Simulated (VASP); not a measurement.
# Sb2Au (Fm-3m) in VASP: notebook

The runs below take Sb2Au through single point, with PBE.

Program: VASP 6.6.1. These are calculated values, not measurements. Logs are shortened: lines on timing, memory, paths and dates and some standing lists are left out, and cuts for length are marked.

## Step 1: Starting point

It takes space group Fm-3m (No. 225, cubic). Conventional cell: a = 6.656 Å, b = 6.656 Å, c = 6.656 Å, α = 90.00°, β = 90.00°, γ = 90.00°. Sb (site symmetry -43m) is surrounded by 4 Au at 2.88 Å. Around Au (site symmetry m-3m) lie 8 Sb at 2.88 Å.

## Step 2: Single point, PBE

INCAR reads:

```
  ALGO = Normal
  EDIFF = 1E-7
  ENCUT = 520
  GGA = PE
  ISIF = 2
  ISMEAR = -1
  LASPH = True
  LCHARG = True
  LELF = True
  LREAL = False
  LVHAR = True
  LWAVE = False
  NBANDS = 18
  NELM = 100
  PREC = Accurate
  SIGMA = 0.1
```

KPOINTS reads:

```
k-points
0
Gamma
  6 6 6
```

POSCAR reads:

```
Sb2Au
1.0
    0.0000000000      3.3280000000      3.3280000000
    3.3280000000      0.0000000000      3.3280000000
    3.3280000000      3.3280000000      0.0000000000
Sb Au
2 1
Direct
    0.2500000000      0.2500000000      0.2500000000
    0.7500000000      0.7500000000      0.7500000000
    0.0000000000      0.0000000000      0.0000000000
```

Potentials or basis: VASP PAW PBE potentials, release 64 (Sb, Au).

The run is started by

```sh
> cat potpaw_PBE.64/Sb/POTCAR potpaw_PBE.64/Au/POTCAR > POTCAR
> mpirun -np 1 vasp_std > vasp.out
```

OUTCAR:

```text
EDIFF = 1E-7
   ENCUT = 520
   GGA = PE
   ISIF = 2
   ISMEAR = -1
   LASPH = True
   LREAL = False
   NELM = 100
   PREC = Accurate

 ion  position               nearest neighbor table
   1  0.250  0.250  0.250-   3 2.88   3 2.88   3 2.88   3 2.88   2 3.33   2 3.33   2 3.33   2 3.33
                             2 3.33   2 3.33
   2  0.750  0.750  0.750-   3 2.88   3 2.88   3 2.88   3 2.88   1 3.33   1 3.33   1 3.33   1 3.33
                             1 3.33   1 3.33
   3  0.000  0.000  0.000-   2 2.88   2 2.88   2 2.88   1 2.88   2 2.88   1 2.88   1 2.88   1 2.88

  LATTYP: Found a face centered cubic cell.
 ALAT       =     6.6560000000

  Lattice vectors:

 A1 = (   0.0000000000,   3.3280000000,   3.3280000000)
 A2 = (   3.3280000000,   0.0000000000,   3.3280000000)
 A3 = (   3.3280000000,   3.3280000000,   0.0000000000)

Analysis of symmetry for initial positions (statically):
=====================================================================
 Subroutine PRICEL returns:
 Original cell was already a primitive cell.

 Routine SETGRP: Setting up the symmetry group for a
 face centered cubic supercell.

 Subroutine GETGRP returns: Found 48 space group operations
 (whereof 48 operations were pure point group operations)
 out of a pool of 48 trial point group operations.

The static configuration has the point symmetry O_h .

Analysis of symmetry for dynamics (positions and initial velocities):
=====================================================================
 Subroutine PRICEL returns:
 Original cell was already a primitive cell.

 Routine SETGRP: Setting up the symmetry group for a
 face centered cubic supercell.

 Subroutine GETGRP returns: Found 48 space group operations
 (whereof 48 operations were pure point group operations)
 out of a pool of 48 trial point group operations.

The dynamic configuration has the point symmetry O_h .

 Subroutine INISYM returns: Found 48 space group operations
 (whereof 48 operations are pure point group operations),
 and found     1 'primitive' translations

----------------------------------------------------------------------------------------

                                     Primitive cell

  volume of cell :      73.7191

[... 75 lines left out ...]
   ISPIN  =      1    spin polarized calculation?
   LNONCOLLINEAR =      F non collinear calculations
   LSORBIT =      F    spin-orbit coupling
   LASPH  =      T    aspherical Exc in radial PAW
   ENCUT  =  520.0 eV  38.22 Ry    6.18 a.u.   8.75  8.75  8.75*2*pi/ulx,y,z
   NELM   =    100;   NELMIN=  2; NELMDL= -5     # of ELM steps
   EDIFF  = 0.1E-06   stopping-criterion for ELM
   LREAL  =      F    real-space projection
   EDIFFG = 0.1E-05   stopping-criterion for IOM
   NSW    =      0    number of steps for IOM
   IBRION =     -1    ionic relax: 0-MD 1-quasi-New 2-CG
   NFREE  =      0    steps in history (QN), initial steepest desc. (CG)
   ISIF   =      2    stress and relaxation
   ISYM   =      2    0-nonsym 1-usesym 2-fastsym
   POTIM  = 0.5000    time-step for ionic-motion
   TEBEG  =    0.0;   TEEND  =   0.0 temperature during run
   PSTRESS=    0.0 pullay stress
   NELECT =      21.0000    total number of electrons
   NUPDOWN=      -1.0000    fix difference up-down
   EMIN   =  10.00;   EMAX   =-10.00  energy-range for DOS
   EFERMI =   0.00;   METHOD = LEGACY
   ISMEAR =    -1;   SIGMA  =   0.10  broadening in eV -4-tet -1-fermi 0-gaus
   EFERMI_NEDOS =   21; number of points for ismear=-14 and -15
   IALGO  =     38    algorithm
   IMIX   =      4    mixing-type and parameters
     AMIX     =   0.40;   BMIX     =  1.00
     AMIX_MAG =   1.60;   BMIX_MAG =  1.00
  volume/ion in A,a.u.               =      24.57       165.83
  Fermi-wavevector in a.u.,A,eV,Ry     =   1.077179  2.035573 15.787043  1.160315
  Thomas-Fermi vector in A             =   2.213084
   LORBIT       =      0    0 simple, 1 ext, 2 COOP (PROOUT), +10 PAW based schemes
   GGA     = PE    functional components
   LHFCALC =     F    Hartree Fock is set to
   AEXX    =    0.0000 exact exchange contribution
   IVDW    =     0    specifies the selected vdW correction
   LEPSILON=     F    determine dielectric tensor
   LRPA    =     F    only Hartree local field effects (RPA)
 non-spin polarized calculation
  energy-cutoff  :      520.00
  volume of cell :       73.72
 maximum number of plane-waves:      2012
   NGX = 17   NGY = 17   NGZ = 17

 number of electron      20.9999999 magnetization

 Free energy of the ion-electron system (eV)
  ---------------------------------------------------
  ext. energy  EPLUGINS =         0.00000000
  ---------------------------------------------------
  free energy    TOTEN  =       -11.16228800 eV

  energy without entropy =      -11.11504007  energy(sigma->0) =      -11.13866404

 E-fermi :   8.9024     XC(G=0): -10.4509

 val. band max:        8.8913469519   @ k =   0.1667   0.0000   0.0000
 cond. band min:       8.9320889746   @ k =  -0.1667   0.1667   0.0000
 fundamental gap:      0.0407420228
 Fermi energy:         8.9024058890

 k-point     1 :       0.0000    0.0000    0.0000
  band No.  band energies     occupation
      1      -4.1895      2.00000
      2       2.0571      2.00000
      3       2.1656      2.00000
      4       2.1656      2.00000
      5       2.1656      2.00000
      6       3.4523      2.00000
[... 313 lines left out ...]
      5       3.1525      2.00000
      6       3.2551      2.00000
[... 10 lines left out ...]
     17      16.7336      0.00000
     18      18.1081      0.00000

------------------------ aborting loop because EDIFF is reached ----------------------------------------

  FORCE on cell =-STRESS in cart. coord.  units (eV):
  Direction    XX          YY          ZZ          XY          YZ          ZX
  --------------------------------------------------------------------------------------
  -------------------------------------------------------------------------------------
  Total        4.1642499      4.1642499      4.1642499      0.0000000      0.0000000      0.0000000
  in kB       90.5039249     90.5039249     90.5039249      0.0000000      0.0000000      0.0000000
  external PRESSURE =      90.5039249 kB  Pullay stress =       0.0000000 kB

 VOLUME and BASIS-vectors are now :
 -----------------------------------------------------------------------------
  energy-cutoff  :      520.00
  volume of cell :       73.72
      direct lattice vectors                 reciprocal lattice vectors
     0.000000000  3.328000000  3.328000000    -0.150240385  0.150240385  0.150240385
     3.328000000  0.000000000  3.328000000     0.150240385 -0.150240385  0.150240385
     3.328000000  3.328000000  0.000000000     0.150240385  0.150240385 -0.150240385

 POSITION                                       TOTAL-FORCE (eV/Angst)
 -----------------------------------------------------------------------------------
      1.66400      1.66400      1.66400         0.000000      0.000000      0.000000
      4.99200      4.99200      4.99200        -0.000000     -0.000000      0.000000
      0.00000      0.00000      0.00000         0.000000     -0.000000     -0.000000
 -----------------------------------------------------------------------------------
    total drift:                               -0.000000      0.000000      0.000000

  FREE ENERGIE OF THE ION-ELECTRON SYSTEM (eV)
  ---------------------------------------------------
  free  energy   TOTEN  =       -11.1622880026 eV

  energy  without entropy=      -11.1150400741  energy(sigma->0) =      -11.13866404
```

stdout:

```text
POSCAR found type information on POSCAR SbAu
 POSCAR found :  2 types and       3 ions
 scaLAPACK will be used
 LDA part: xc-table for (Slater+PW92), standard interpolation
 POSCAR, INCAR and KPOINTS ok, starting setup
 FFT: planning ... GRIDC
 FFT: planning ... GRID_SOFT
 FFT: planning ... GRID
 WAVECAR not read
 entering main loop
```

Wall time 21 s (1 thread of Intel Xeon Platinum 8488C (Sapphire Rapids), shared host); peak memory 0.21 GiB.

Results:

```yaml
Free_energy: -11.1623 eV
Pressure: 9.1 GPa
Band_gap_on_the_k_mesh: none (metal or under the smearing width)
```

Spin-orbit coupling is left out, which matters for the levels of Au, Sb.

## Step 3: Single point, PBE

This run uses another cell than the first one, of 25.56 Å³/atom, 1.040 times its volume.

INCAR reads:

```
PREC = Accurate
ENCUT = 520
EDIFF = 1E-6
ISMEAR = -1
SIGMA = 0.1
LREAL = F
LASPH = T
NELM = 100
ALGO = Fast
ISIF = 2
LWAVE = F
LCHARG = T
GGA = PE
LELF = T
LVHAR = T
NBANDS = 18
```

KPOINTS reads:

```
regular mesh
0
Gamma
  6 6 6
```

POSCAR reads:

```
Sb2Au
1.0
    0.0000000000      3.3717944959      3.3717944959
    3.3717944959      0.0000000000      3.3717944959
    3.3717944959      3.3717944959      0.0000000000
Sb Au
2 1
Direct
    0.2500000000      0.2500000000      0.2500000000
    0.7500000000      0.7500000000      0.7500000000
    0.0000000000      0.0000000000      0.0000000000
```

Potentials or basis: VASP PAW PBE potentials, release 64 (Sb, Au).

The run is started by

```sh
> cat potpaw_PBE.64/Sb/POTCAR potpaw_PBE.64/Au/POTCAR > POTCAR
> mpirun -np 1 vasp_std > vasp.out
```

Run time: 23 s. Hardware: 1 thread of Intel Xeon Platinum 8488C (Sapphire Rapids), shared host; peak memory 0.21 GiB.

It converged, with:

```
Free energy            : -11.2901 eV
Pressure               : 4.9 GPa
Band gap on the k mesh : none (metal or under the smearing width)
```

Levels at points of the mesh, in eV from the Fermi level:
| k point | band 6 | band 7 | band 8 | band 9 | band 10 | band 11 | band 12 | band 13 | band 14 | band 15 |
| --- | --- | --- | --- | --- | --- | --- | --- | --- | --- | --- |
| (0.00, 0.00, 0.00) | -5.20 | -5.20 | -0.34 | -0.34 | -0.34 | 0.54 | 0.54 | 0.54 | 1.35 | 2.63 |
| (0.50, 0.00, 0.00) | -5.17 | -5.17 | -2.45 | -2.28 | -2.28 | -1.49 | 0.16 | 0.16 | 4.54 | 6.04 |
| (0.50, 0.50, 0.00) | -5.09 | -5.04 | -4.46 | -4.46 | -3.70 | 0.42 | 3.49 | 3.49 | 3.75 | 6.60 |

Spin-orbit coupling is left out, which matters for the levels of Au, Sb.
